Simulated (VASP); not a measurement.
# ZnNi3N (Pm-3m) in VASP: further runs

ZnNi3N is run at these levels: PBEsol+U; tasks: single point.

Program: VASP 6.6.1. These are calculated values, not measurements. Logs are shortened: lines on timing, memory, paths and dates and some standing lists are left out, and cuts for length are marked.

### 1 The cell of the first run

It takes space group Pm-3m (No. 221, cubic). The conventional cell has a = 3.727 Å, b = 3.727 Å, c = 3.727 Å, α = 90.00°, β = 90.00°, γ = 90.00°. Within 3.5 Å of Zn (site symmetry m-3m) lie 12 Ni at 2.64 Å and 8 N at 3.23 Å. Ni (site symmetry 4/mmm) has 2 N at 1.86 Å within 2.5 Å. Within 2.5 Å of N (site symmetry m-3m) lie 6 Ni at 1.86 Å.

### 2 Single point, PBEsol+U, collinear spin, ferromagnetic start

File INCAR:

```
ALGO = Normal
EDIFF = 1E-6
ENCUT = 520
GGA = PS
ISIF = 2
ISMEAR = -1
ISPIN = 2
LASPH = True
LCHARG = True
LDAU = True
LDAUJ = 0 0 0
LDAUL = -1 2 -1
LDAUPRINT = 1
LDAUTYPE = 2
LDAUU = 0 2 0
LELF = True
LMAXMIX = 4
LORBIT = 11
LREAL = False
LVHAR = True
LWAVE = False
MAGMOM = 0 2 2 2 0
NBANDS = 36
NELM = 150
PREC = Accurate
SIGMA = 0.1
```

File KPOINTS:

```
k-points
0
Gamma
  6 6 6
```

File POSCAR:

```
ZnNi3N
1.0
    3.7270134300      0.0000000000      0.0000000000
    0.0000000000      3.7270134300      0.0000000000
    0.0000000000      0.0000000000      3.7270134300
Zn Ni N
1 3 1
Direct
    0.0000000000      0.0000000000      0.0000000000
    0.0000000000      0.5000000000      0.5000000000
    0.5000000000      0.5000000000      0.0000000000
    0.5000000000      0.0000000000      0.5000000000
    0.5000000000      0.5000000000      0.5000000000
```

Potentials or basis: VASP PAW PBE potentials, release 64 (Zn, Ni, N).

Launch:

```console
cat potpaw_PBE.64/Zn/POTCAR potpaw_PBE.64/Ni/POTCAR potpaw_PBE.64/N/POTCAR > POTCAR
mpirun -np 1 vasp_std > vasp.out
```

OUTCAR:

```text
EDIFF = 1E-6
   ENCUT = 520
   GGA = PS
   ISIF = 2
   ISMEAR = -1
   ISPIN = 2
   LASPH = True
   LORBIT = 11
   LREAL = False
   NELM = 150
   PREC = Accurate

 ion  position               nearest neighbor table
   1  0.000  0.000  0.000-   2 2.64   3 2.64   4 2.64   2 2.64   4 2.64   2 2.64   3 2.64   2 2.64
                             3 2.64   4 2.64   4 2.64   3 2.64
   2  0.000  0.500  0.500-   5 1.86   5 1.86   4 2.64   1 2.64   1 2.64   3 2.64   1 2.64   4 2.64
                             1 2.64   3 2.64   4 2.64   3 2.64   3 2.64   4 2.64
   3  0.500  0.500  0.000-   5 1.86   5 1.86   4 2.64   1 2.64   2 2.64   4 2.64   2 2.64   1 2.64
                             4 2.64   4 2.64   1 2.64   2 2.64   2 2.64   1 2.64
   4  0.500  0.000  0.500-   5 1.86   5 1.86   3 2.64   1 2.64   1 2.64   3 2.64   2 2.64   3 2.64
                             2 2.64   3 2.64   1 2.64   2 2.64   1 2.64   2 2.64
   5  0.500  0.500  0.500-   2 1.86   3 1.86   4 1.86   3 1.86   4 1.86   2 1.86

  LATTYP: Found a simple cubic cell.
 ALAT       =     3.7270134300

  Lattice vectors:

 A1 = (   3.7270134300,   0.0000000000,   0.0000000000)
 A2 = (   0.0000000000,   3.7270134300,   0.0000000000)
 A3 = (   0.0000000000,   0.0000000000,   3.7270134300)

Analysis of symmetry for initial positions (statically):
=====================================================================
 Subroutine PRICEL returns:
 Original cell was already a primitive cell.

 Routine SETGRP: Setting up the symmetry group for a
 simple cubic supercell.

 Subroutine GETGRP returns: Found 48 space group operations
 (whereof 48 operations were pure point group operations)
 out of a pool of 48 trial point group operations.

The static configuration has the point symmetry O_h .

Analysis of symmetry for dynamics (positions and initial velocities):
=====================================================================
 Subroutine PRICEL returns:
 Original cell was already a primitive cell.

 Routine SETGRP: Setting up the symmetry group for a
 simple cubic supercell.

 Subroutine GETGRP returns: Found 48 space group operations
 (whereof 48 operations were pure point group operations)
 out of a pool of 48 trial point group operations.

The dynamic configuration has the point symmetry O_h .

Analysis of structural, dynamic, and magnetic symmetry:
=====================================================================
 Subroutine PRICEL returns:
 Original cell was already a primitive cell.

 Routine SETGRP: Setting up the symmetry group for a
 simple cubic supercell.

 Subroutine GETGRP returns: Found 48 space group operations
 (whereof 48 operations were pure point group operations)
 out of a pool of 48 trial point group operations.

The overall configuration has the point symmetry O_h .

 Subroutine INISYM returns: Found 48 space group operations
 (whereof 48 operations are pure point group operations),
 and found     1 'primitive' translations

----------------------------------------------------------------------------------------

                                     Primitive cell

  volume of cell :      51.7706

  direct lattice vectors                    reciprocal lattice vectors
     3.727013430  0.000000000  0.000000000     0.268311349  0.000000000  0.000000000
     0.000000000  3.727013430  0.000000000     0.000000000  0.268311349  0.000000000
     0.000000000  0.000000000  3.727013430     0.000000000  0.000000000  0.268311349

  length of vectors
     3.727013430  3.727013430  3.727013430     0.268311349  0.268311349  0.268311349

  position of ions in fractional coordinates (direct lattice)
     0.000000000  0.000000000  0.000000000
     0.000000000  0.500000000  0.500000000
     0.500000000  0.500000000  0.000000000
     0.500000000  0.000000000  0.500000000
[... 89 lines left out ...]
   EMIN   =  10.00;   EMAX   =-10.00  energy-range for DOS
   EFERMI =   0.00;   METHOD = LEGACY
   ISMEAR =    -1;   SIGMA  =   0.10  broadening in eV -4-tet -1-fermi 0-gaus
   EFERMI_NEDOS =   21; number of points for ismear=-14 and -15
   IALGO  =     38    algorithm
   IMIX   =      4    mixing-type and parameters
     AMIX     =   0.40;   BMIX     =  1.00
     AMIX_MAG =   1.60;   BMIX_MAG =  1.00
  volume/ion in A,a.u.               =      10.35        69.87
  Fermi-wavevector in a.u.,A,eV,Ry     =   1.585185  2.995564 34.188856  2.512810
  Thomas-Fermi vector in A             =   2.684688
   LORBIT       =     11    0 simple, 1 ext, 2 COOP (PROOUT), +10 PAW based schemes
 LDA+U is selected, type is set to LDAUTYPE =  2
   angular momentum for each species LDAUL =    -1    2   -1
   U (eV)           for each species LDAUU =   0.0  2.0  0.0
   J (eV)           for each species LDAUJ =   0.0  0.0  0.0
   GGA     = PS    functional components
   LHFCALC =     F    Hartree Fock is set to
   AEXX    =    0.0000 exact exchange contribution
   IVDW    =     0    specifies the selected vdW correction
   LEPSILON=     F    determine dielectric tensor
   LRPA    =     F    only Hartree local field effects (RPA)
 spin polarized calculation
  energy-cutoff  :      520.00
  volume of cell :       51.77
 maximum number of plane-waves:      1412
 NGX is ok and might be reduce to    28
   NGX = 13   NGY = 13   NGZ = 13

 number of electron      46.9999959 magnetization      -0.0022381

atom =   2  type =  2  l = 2

 onsite density matrix

spin component  1
[... 83 lines left out ...]
  o =  0.7402  v =  0.0000  0.0000  0.0000  0.0000  0.0000  0.0000  0.0000  0.5000 -0.0000  0.8660      0.0000  0.0000  0.0000  0.0000  0.0000  0.0000  0.0000  0.0000  0.0000  0.0000
  o =  0.7402  v =  0.0000  0.0000  0.5000 -0.0000  0.8660  0.0000  0.0000  0.0000  0.0000  0.0000      0.0000  0.0000  0.0000  0.0000  0.0000  0.0000  0.0000  0.0000  0.0000  0.0000
  o =  0.8814  v =  0.0000  0.0000  0.0000 -1.0000 -0.0000  0.0000  0.0000  0.0000  0.0000  0.0000      0.0000  0.0000  0.0000  0.0000  0.0000  0.0000  0.0000  0.0000  0.0000  0.0000
  o =  0.8814  v =  0.0000  0.0000  0.0000  0.0000  0.0000  0.0000 -0.0000  0.0000 -1.0000 -0.0000      0.0000  0.0000  0.0000  0.0000  0.0000  0.0000  0.0000  0.0000  0.0000  0.0000
  o =  0.8913  v =  0.0000  0.0000  0.0000  0.0000  0.0000  1.0000  0.0000  0.0000  0.0000  0.0000      0.0000  0.0000  0.0000  0.0000  0.0000  0.0000  0.0000  0.0000  0.0000  0.0000
  o =  0.8913  v =  0.0000  0.0000  0.0000  0.0000  0.0000  0.0000 -1.0000 -0.0000  0.0000  0.0000      0.0000  0.0000  0.0000  0.0000  0.0000  0.0000  0.0000  0.0000  0.0000  0.0000
  o =  0.8914  v =  1.0000  0.0000  0.0000  0.0000  0.0000  0.0000  0.0000  0.0000  0.0000  0.0000      0.0000  0.0000  0.0000  0.0000  0.0000  0.0000  0.0000  0.0000  0.0000  0.0000
  o =  0.8914  v =  0.0000 -1.0000 -0.0000 -0.0000  0.0000  0.0000  0.0000  0.0000  0.0000  0.0000      0.0000  0.0000  0.0000  0.0000  0.0000  0.0000  0.0000  0.0000  0.0000  0.0000
  o =  0.9018  v =  0.0000  0.0000  0.0000  0.0000  0.0000  0.0000 -0.0000  0.8660  0.0000 -0.5000      0.0000  0.0000  0.0000  0.0000  0.0000  0.0000  0.0000  0.0000  0.0000  0.0000
  o =  0.9019  v =  0.0000  0.0000 -0.8660 -0.0000  0.5000  0.0000  0.0000  0.0000  0.0000  0.0000      0.0000  0.0000  0.0000  0.0000  0.0000  0.0000  0.0000  0.0000  0.0000  0.0000

 number of electron      46.9999959 magnetization       0.0014436

 Free energy of the ion-electron system (eV)
  ---------------------------------------------------
  ext. energy  EPLUGINS =         0.00000000
  ---------------------------------------------------
  free energy    TOTEN  =       -26.17484108 eV

  energy without entropy =      -26.08818148  energy(sigma->0) =      -26.13151128

 E-fermi :   7.6118     XC(G=0): -13.1099

 val. band max:        7.4809583020   @ k =   0.3333   0.3333   0.0000
 cond. band min:       7.6150509266   @ k =   0.5000   0.3333   0.0000
 fundamental gap:      0.1340926245
 Fermi energy:         7.6117984053

 spin component 1

 k-point     1 :       0.0000    0.0000    0.0000
  band No.  band energies     occupation
      1      -9.7595      1.00000
      2      -0.1536      1.00000
      3       0.3750      1.00000
      4       0.3750      1.00000
      5       0.5622      1.00000
      6       0.5622      1.00000
[... 749 lines left out ...]
     34      25.5198      0.00000
     35      25.5198      0.00000
 Fermi energy:         7.6117984053

 spin component 2

 k-point     1 :       0.0000    0.0000    0.0000
  band No.  band energies     occupation
      1      -9.7592      1.00000
      2      -0.1535      1.00000
      3       0.3750      1.00000
      4       0.3750      1.00000
      5       0.5622      1.00000
      6       0.5622      1.00000
[... 749 lines left out ...]
     34      25.5198      0.00000
     35      25.5198      0.00000
 [bands above 35 left out]

------------------------ aborting loop because EDIFF is reached ----------------------------------------

  FORCE on cell =-STRESS in cart. coord.  units (eV):
  Direction    XX          YY          ZZ          XY          YZ          ZX
  --------------------------------------------------------------------------------------
  -------------------------------------------------------------------------------------
  Total       -2.2280756     -2.2280756     -2.2280756      0.0000000      0.0000000      0.0000000
  in kB      -68.9537088    -68.9537088    -68.9537088      0.0000000      0.0000000      0.0000000
  external PRESSURE =     -68.9537088 kB  Pullay stress =       0.0000000 kB

 VOLUME and BASIS-vectors are now :
 -----------------------------------------------------------------------------
  energy-cutoff  :      520.00
  volume of cell :       51.77
      direct lattice vectors                 reciprocal lattice vectors
     3.727013430  0.000000000  0.000000000     0.268311349  0.000000000  0.000000000
     0.000000000  3.727013430  0.000000000     0.000000000  0.268311349  0.000000000
     0.000000000  0.000000000  3.727013430     0.000000000  0.000000000  0.268311349

 POSITION                                       TOTAL-FORCE (eV/Angst)
 -----------------------------------------------------------------------------------
      0.00000      0.00000      0.00000         0.000000      0.000000      0.000000
      0.00000      1.86351      1.86351         0.000000      0.000000      0.000000
      1.86351      1.86351      0.00000         0.000000      0.000000      0.000000
      1.86351      0.00000      1.86351         0.000000      0.000000      0.000000
      1.86351      1.86351      1.86351         0.000000      0.000000      0.000000
 -----------------------------------------------------------------------------------
    total drift:                                0.000000      0.000000      0.000000

  FREE ENERGIE OF THE ION-ELECTRON SYSTEM (eV)
  ---------------------------------------------------
  free  energy   TOTEN  =       -26.1748410835 eV

  energy  without entropy=      -26.0881814819  energy(sigma->0) =      -26.13151128

 total charge

# of ion       s       p       d       tot
------------------------------------------
    1        0.566   0.467   9.750  10.782
    2        0.431   0.570   8.578   9.579
    3        0.431   0.570   8.578   9.579
    4        0.431   0.570   8.578   9.579
    5        1.225   2.494   0.000   3.719
--------------------------------------------------
tot          3.084   4.671  35.484  43.239

 magnetization (x)

# of ion       s       p       d       tot
------------------------------------------
    1       -0.000  -0.000  -0.000  -0.000
    2        0.000   0.000   0.000   0.000
    3        0.000   0.000   0.000   0.000
    4        0.000   0.000   0.000   0.000
    5        0.000   0.000   0.000   0.000
--------------------------------------------------
tot          0.000   0.000   0.001   0.001
```

Wall time 2.7 min (1 thread of AMD EPYC 7R13, shared host); peak memory 0.18 GiB.

What came out:

| Item | Value |
| --- | --- |
| Free energy | -26.1748 eV |
| Pressure | -6.9 GPa |
| Net moment | 0.00 μB per cell |
| Valence electrons inside the program's atomic spheres | Zn 10.78; Ni 9.58; N 3.72 |

Eigenvalues of the final occupation matrices:
```csv
site,spin,trace,eigenvalues
site 2 d,1,4.31,0.74 0.88 0.89 0.89 0.90
site 2 d,2,4.31,0.74 0.88 0.89 0.89 0.90
site 3 d,1,4.31,0.74 0.88 0.89 0.89 0.90
site 3 d,2,4.31,0.74 0.88 0.89 0.89 0.90
site 4 d,1,4.31,0.74 0.88 0.89 0.89 0.90
site 4 d,2,4.31,0.74 0.88 0.89 0.89 0.90
```

Caveat: the starting moments collapsed, and a magnetic state may lie lower; the PAW data sets were made with another functional, which shifts forces and pressure a little. The state reached can hang on the start; a lower one may exist.

[end of part 1 of 2]
